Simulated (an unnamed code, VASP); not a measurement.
## Sb2S3 (Stibnite): VASP beside the unnamed code

Aim: how closely do two programs agree when they are given the same cell, functional and k mesh? The cell is taken from a series of runs on this material, whose earlier steps may have relaxed, scaled, displaced or heated it; both programs get it as it stands.

Program: the unnamed code. Level of theory: plane waves, with VASP 6.6.1 beside it; PBEsol. Results are calculated unless marked as measured.

## 1. The starting structure

It takes space group Pnma (No. 62, orthorhombic). Conventional cell: a = 11.311 Å, b = 3.839 Å, c = 11.223 Å, α = 90.00°, β = 90.00°, γ = 90.00°. Sb has 5 S at 2.46 to 2.85 Å nearest. Sb has 6 S at 2.52 to 3.16 Å nearest. S has 3 Sb at 2.54 to 3.16 Å nearest. S has 5 Sb at 2.46 to 3.11 Å nearest. Nearest to S lie 3 Sb at 2.52 to 2.68 Å. Farther neighbours and most contacts between anions are not listed.

## 2. VASP: dielectric response, PBEsol

The response to a field tests empty states and converges slowly with the mesh.

Lines of VASP's logs that name or quote its potential files are left out.

File INCAR:

```
SYSTEM = Sb2S3
PREC = Accurate
ENCUT = 400
EDIFF = 1E-08
NELM = 120
ISMEAR = 0
SIGMA = 0.01
LREAL = .FALSE.
ALGO = Normal
GGA = PS
NBANDS = 76
LORBIT = 11
LWAVE = .FALSE.
LCHARG = .FALSE.
ISIF = 2
LEPSILON = .TRUE.
LASPH = .TRUE.
GGA_COMPAT = .FALSE.
EFERMI = MIDGAP
KPAR = 4
```

File POSCAR:

```
Sb2S3
1.0
   11.3110000000      0.0000000000      0.0000000000
    0.0000000000      3.8389000000      0.0000000000
    0.0000000000      0.0000000000     11.2230000000
Sb S
8 12
Direct
    0.6494100000      0.2500000000      0.9639800000
    0.8505900000      0.7500000000      0.4639800000
    0.1494100000      0.2500000000      0.5360200000
    0.3505900000      0.7500000000      0.0360200000
    0.5293900000      0.7500000000      0.6740500000
    0.9706100000      0.2500000000      0.1740500000
    0.0293900000      0.7500000000      0.8259500000
    0.4706100000      0.2500000000      0.3259500000
    0.6249000000      0.2500000000      0.5611000000
    0.8751000000      0.7500000000      0.0611000000
    0.1249000000      0.2500000000      0.9389000000
    0.3751000000      0.7500000000      0.4389000000
    0.4502000000      0.2500000000      0.8770000000
    0.0498000000      0.7500000000      0.3770000000
    0.9502000000      0.2500000000      0.6230000000
    0.5498000000      0.7500000000      0.1230000000
    0.7078600000      0.7500000000      0.8081900000
    0.7921400000      0.2500000000      0.3081900000
    0.2078600000      0.7500000000      0.6918100000
    0.2921400000      0.2500000000      0.1918100000
```

File KPOINTS:

```
Automatic mesh
0
Gamma
2 5 2
0 0 0
```

The projector-augmented-wave data sets are Sb and S (PBE family, release 64).

Launch:

```bash
mpirun -np 4 vasp_std
```

Numbers of over 12 decimals in the logs are rounded to 6 here.

The program printed:

```text
[banner, memory and clock lines left out]
running    4 mpi-ranks, on    1 nodes
 distrk:  each k-point on    1 cores,    4 groups
 distr:  one band on    1 cores,    1 groups

 POSCAR found type information on POSCAR SbS
 POSCAR found :  2 types and      20 ions
|                                                                             |
|               ----> ADVICE to this user running VASP <----                  |
|                                                                             |
|     You have a (more or less) 'large supercell' and for larger cells it     |
|     might be more efficient to use real-space projection operators.         |
|     Therefore, try LREAL= Auto in the INCAR file.                           |
|     Mind: For very accurate calculation, you might also keep the            |
|     reciprocal projection scheme (i.e. LREAL=.FALSE.).                      |
|                                                                             |

|                                                                             |
|               ----> ADVICE to this user running VASP <----                  |
|                                                                             |
|     You enforced a specific xc type in the INCAR file but a different       |
|     [... a line on the potential file left out ...]
|     I HOPE YOU KNOW WHAT YOU ARE DOING!                                     |
|                                                                             |

 LDA part: xc-table for (Slater+PW92), standard interpolation
 POSCAR, INCAR and KPOINTS ok, starting setup
 FFT: planning ... GRIDC
 FFT: planning ... GRID_SOFT
 FFT: planning ... GRID
 WAVECAR not read
 entering main loop
       N       E                     dE             d eps       ncg     rms          rms(c)
DAV:   1     0.593191673954E+03    0.59319E+03   -0.36811E+04  1824   0.100E+03
DAV:   2    -0.287270941268E+02   -0.62192E+03   -0.59066E+03  2240   0.200E+02
DAV:   3    -0.964994427086E+02   -0.67772E+02   -0.66255E+02  2248   0.714E+01
DAV:   4    -0.983601995473E+02   -0.18608E+01   -0.18425E+01  2256   0.129E+01
DAV:   5    -0.984277224447E+02   -0.67523E-01   -0.67423E-01  2376   0.238E+00    0.203E+01
DAV:   6    -0.948834290003E+02    0.35443E+01   -0.68454E+00  2016   0.709E+00    0.146E+01
DAV:   7    -0.948474951953E+02    0.35934E-01   -0.21483E+00  2240   0.350E+00    0.418E+00
DAV:   8    -0.948075414601E+02    0.39954E-01   -0.19162E-01  2104   0.132E+00    0.166E+00
DAV:   9    -0.948080755536E+02   -0.53409E-03   -0.28631E-02  2224   0.579E-01    0.397E-01
DAV:  10    -0.948081282565E+02   -0.52703E-04   -0.20730E-03  2168   0.165E-01    0.170E-01
DAV:  11    -0.948083780887E+02   -0.24983E-03   -0.61159E-04  2272   0.734E-02    0.755E-02
DAV:  12    -0.948084114398E+02   -0.33351E-04   -0.51188E-05  2336   0.280E-02    0.271E-02
DAV:  13    -0.948084488284E+02   -0.37389E-04   -0.45741E-05  2016   0.197E-02    0.170E-02
DAV:  14    -0.948084523905E+02   -0.35620E-05   -0.41784E-06  2360   0.599E-03    0.102E-02
DAV:  15    -0.948084545956E+02   -0.22051E-05   -0.17267E-06  2024   0.374E-03    0.236E-03
DAV:  16    -0.948084548036E+02   -0.20799E-06   -0.23840E-07  2400   0.136E-03    0.101E-03
DAV:  17    -0.948084549533E+02   -0.14972E-06   -0.85510E-08  1968   0.813E-04    0.108E-03
DAV:  18    -0.948084549171E+02    0.36220E-07   -0.19555E-09  1448   0.145E-04    0.698E-04
DAV:  19    -0.948084548467E+02    0.70353E-07   -0.31760E-09  1176   0.182E-04    0.156E-04
DAV:  20    -0.948084548375E+02    0.92750E-08   -0.88435E-10  1088   0.891E-05
   1 F= -.94808455E+02 E0= -.94808455E+02  d E =0.000000E+00
 Linear response reoptimize wavefunctions to high precision
DAV:   1    -0.948084548375E+02   -0.70941E-10   -0.16588E-10  1080   0.372E-05
 Linear response G [H, r] |phi>, progress :
  Direction:   1
       N       E                     dE             d eps       ncg     rms
RMM:   1    -0.632891738263E+03   -0.63289E+03   -0.33274E+02  4726   0.990E+01
RMM:   2    -0.447702155351E+03    0.18519E+03   -0.11781E+02  2939   0.306E+01
RMM:   3    -0.450547375705E+03   -0.28452E+01   -0.65552E+00  3183   0.611E+00
RMM:   4    -0.450717855512E+03   -0.17048E+00   -0.30495E-01  3351   0.112E+00
RMM:   5    -0.450728361196E+03   -0.10506E-01   -0.30149E-02  3389   0.269E-01
RMM:   6    -0.450729056917E+03   -0.69572E-03   -0.16703E-03  3475   0.674E-02
RMM:   7    -0.450729001890E+03    0.55027E-04    0.12493E-03  3588   0.231E-02
RMM:   8    -0.450729122173E+03   -0.12028E-03    0.28181E-03  3787   0.122E-02
RMM:   9    -0.450729096355E+03    0.25818E-04   -0.56148E-05  3975   0.100E-02
[...]
RMM:   5    -0.449359211484E+03   -0.73778E-02   -0.18689E-02  3370   0.248E-01
RMM:   6    -0.449359808612E+03   -0.59713E-03    0.26506E-04  3450   0.628E-02
RMM:   7    -0.449359766290E+03    0.42322E-04    0.20596E-03  3574   0.199E-02
RMM:   8    -0.449359964388E+03   -0.19810E-03    0.17943E-03  3760   0.103E-02
RMM:   9    -0.449359999339E+03   -0.34951E-04    0.50393E-03  3943   0.844E-03
RMM:  10    -0.449359936142E+03    0.63197E-04    0.49224E-03  3983   0.809E-03
RMM:  11    -0.449359901565E+03    0.34577E-04    0.46432E-03  4037   0.802E-03
RMM:  12    -0.449359986364E+03   -0.84799E-04    0.32918E-03  4039   0.800E-03
[...]
RMM:   1    -0.196881643714E+02   -0.19688E+02   -0.12741E+02  3627   0.713E+00
RMM:   2    -0.209297932362E+02   -0.12416E+01   -0.69362E-01  3023   0.169E+00
RMM:   3    -0.209668175483E+02   -0.37024E-01   -0.34757E-02  3181   0.290E-01
RMM:   4    -0.209686630068E+02   -0.18455E-02   -0.27574E-03  3289   0.682E-02
RMM:   5    -0.209688001379E+02   -0.13713E-03   -0.28368E-04  3344   0.175E-02
RMM:   6    -0.209688114461E+02   -0.11308E-04   -0.38435E-05  3431   0.506E-03
RMM:   7    -0.209688121600E+02   -0.71390E-06   -0.55234E-06  3420   0.183E-03
RMM:   8    -0.209688121450E+02    0.15055E-07   -0.48789E-05  3314   0.111E-03
RMM:   9    -0.209688121626E+02   -0.17670E-07    0.43206E-06  3271   0.932E-04
RMM:  10    -0.209688121200E+02    0.42636E-07   -0.21282E-05  3328   0.905E-04
RMM:  11    -0.209688121810E+02   -0.61021E-07   -0.90439E-06  3286   0.899E-04
RMM:  12    -0.209688122103E+02   -0.29226E-07   -0.10824E-05  3321   0.897E-04
 change of polarisation eV/A/(eV/A) component  3 :    -0.000     0.000    41.938
 dielectric tensor                  component  3 :    -0.000     0.000    16.572
 Linear response to external field, progress :
  Direction:   1
       N       E                     dE             d eps       ncg     rms          rms(c)
RMM:   1    -0.140750621326E+02   -0.14075E+02   -0.81230E+01  3602   0.681E+00
RMM:   2    -0.151344229089E+02   -0.10594E+01   -0.49910E-01  3019   0.159E+00    0.806E+00
RMM:   3    -0.119372169718E+02    0.31972E+01   -0.66151E+00  3108   0.440E+00    0.320E+00
RMM:   4    -0.119050904212E+02    0.32127E-01   -0.79007E-01  3291   0.162E+00    0.161E+00
RMM:   5    -0.120135819878E+02   -0.10849E+00   -0.84849E-02  3252   0.649E-01    0.639E-01
RMM:   6    -0.121006444820E+02   -0.87062E-01   -0.18460E-02  3275   0.291E-01    0.305E-01
RMM:   7    -0.121318548196E+02   -0.31210E-01   -0.27516E-03  3291   0.114E-01    0.114E-01
RMM:   8    -0.121438889921E+02   -0.12034E-01   -0.50514E-04  3302   0.537E-02    0.345E-02
RMM:   9    -0.121452670319E+02   -0.13780E-02    0.15708E-04  3347   0.150E-02    0.838E-03
RMM:  10    -0.121466532231E+02   -0.13862E-02    0.10576E-04  3363   0.799E-03    0.287E-03
RMM:  11    -0.121465917042E+02    0.61519E-04    0.19711E-04  3537   0.252E-03    0.134E-03
RMM:  12    -0.121466784701E+02   -0.86766E-04    0.10590E-04  3476   0.176E-03    0.533E-04
RMM:  13    -0.121466588365E+02    0.19634E-04    0.58905E-05  3666   0.116E-03    0.167E-04
RMM:  14    -0.121466627172E+02   -0.38807E-05    0.31013E-05  3688   0.971E-04    0.618E-05
RMM:  15    -0.121466623077E+02    0.40949E-06    0.55291E-05  3846   0.888E-04    0.282E-05
RMM:  16    -0.121466613535E+02    0.95415E-06    0.25208E-05  3665   0.874E-04    0.166E-05
RMM:  17    -0.121466604495E+02    0.90401E-06    0.56254E-05  3687   0.872E-04    0.369E-06
 change of polarisation eV/A/(eV/A) component  1 :    23.176     0.000     0.000
 dielectric tensor                  component  1 :     9.606     0.000     0.000
 Linear response to external field, progress :
  Direction:   2
       N       E                     dE             d eps       ncg     rms          rms(c)
RMM:   1    -0.195135411612E+02   -0.19514E+02   -0.12591E+02  3573   0.704E+00
RMM:   2    -0.205224418124E+02   -0.10089E+01   -0.62865E-01  2986   0.157E+00    0.785E+00
RMM:   3    -0.196938559838E+02    0.82859E+00   -0.10016E+00  3158   0.227E+00    0.417E+00
RMM:   4    -0.200759377665E+02   -0.38208E+00   -0.80523E-01  3131   0.216E+00    0.852E-01
RMM:   5    -0.202613933978E+02   -0.18546E+00   -0.36524E-02  3227   0.571E-01    0.131E-01
RMM:   6    -0.202760669226E+02   -0.14674E-01   -0.21553E-03  3322   0.114E-01    0.739E-02
RMM:   7    -0.202872887826E+02   -0.11222E-01   -0.43729E-04  3233   0.551E-02    0.172E-02
RMM:   8    -0.202905406480E+02   -0.32519E-02   -0.34045E-05  3388   0.134E-02    0.874E-03
RMM:   9    -0.202912742376E+02   -0.73359E-03    0.23005E-05  3298   0.656E-03    0.163E-03
RMM:  10    -0.202912814257E+02   -0.71881E-05   -0.30364E-06  3512   0.209E-03    0.570E-04
RMM:  11    -0.202913418874E+02   -0.60462E-04   -0.12170E-05  3546   0.103E-03    0.174E-04
RMM:  12    -0.202913378078E+02    0.40796E-05    0.51471E-06  3650   0.785E-04    0.897E-05
RMM:  13    -0.202913403647E+02   -0.25568E-05    0.80235E-06  3638   0.686E-04    0.273E-05
RMM:  14    -0.202913368480E+02    0.35167E-05   -0.52980E-06  3440   0.673E-04    0.119E-05
RMM:  15    -0.202913370483E+02   -0.20025E-06   -0.24197E-06  3449   0.670E-04    0.324E-06
 change of polarisation eV/A/(eV/A) component  2 :     0.000    38.515    -0.000
 dielectric tensor                  component  2 :     0.000    15.302    -0.000
 Linear response to external field, progress :
  Direction:   3
       N       E                     dE             d eps       ncg     rms          rms(c)
RMM:   1    -0.196881643714E+02   -0.19688E+02   -0.12741E+02  3627   0.713E+00
RMM:   2    -0.209297966712E+02   -0.12416E+01   -0.69363E-01  3021   0.169E+00    0.824E+00
RMM:   3    -0.186510418658E+02    0.22788E+01   -0.39326E+00  3146   0.365E+00    0.399E+00
RMM:   4    -0.187154688002E+02   -0.64427E-01   -0.47763E-01  3258   0.156E+00    0.197E+00
RMM:   5    -0.190035457910E+02   -0.28808E+00   -0.11540E-01  3171   0.833E-01    0.592E-01
RMM:   6    -0.190939229994E+02   -0.90377E-01   -0.93444E-03  3317   0.216E-01    0.340E-01
RMM:   7    -0.191425374986E+02   -0.48614E-01   -0.25923E-03  3197   0.132E-01    0.752E-02
RMM:   8    -0.191436594757E+02   -0.11220E-02   -0.27948E-05  3382   0.282E-02    0.368E-02
RMM:   9    -0.191494190818E+02   -0.57596E-02   -0.35657E-04  3208   0.217E-02    0.766E-03
RMM:  10    -0.191496562743E+02   -0.23719E-03   -0.40567E-04  3444   0.556E-03    0.249E-03
RMM:  11    -0.191499489091E+02   -0.29263E-03   -0.90577E-05  3407   0.280E-03    0.975E-04
RMM:  12    -0.191499075488E+02    0.41360E-04    0.62115E-05  3543   0.154E-03    0.446E-04
RMM:  13    -0.191499478683E+02   -0.40320E-04   -0.21041E-05  3592   0.115E-03    0.111E-04
RMM:  14    -0.191499441567E+02    0.37116E-05   -0.18309E-05  3736   0.962E-04    0.618E-05
RMM:  15    -0.191499412302E+02    0.29265E-05    0.12041E-05  3746   0.894E-04    0.182E-05
RMM:  16    -0.191499385431E+02    0.26871E-05    0.39660E-05  3625   0.884E-04    0.667E-06
 change of polarisation eV/A/(eV/A) component  3 :    -0.000     0.000    36.522
 dielectric tensor                  component  3 :    -0.000     0.000    14.561
 Born effective charges drift removed
```

(Part 1 of 2 ends here.)

[Lines on the potential files, build, host, timing and source positions are cut from VASP's logs without a mark.]

[Logs are printed without paths, hosts, clocks, repeated set-up lines and the standing remarks that a program may print on its own settings, such as how far it seeks lower states.]

[Hosts, paths, dates, database ids (printed as entryN), source tags and the programs' standing remarks are cut or masked in the printed files.]

[VASP runs that did not converge can be left out without a line of their own.]
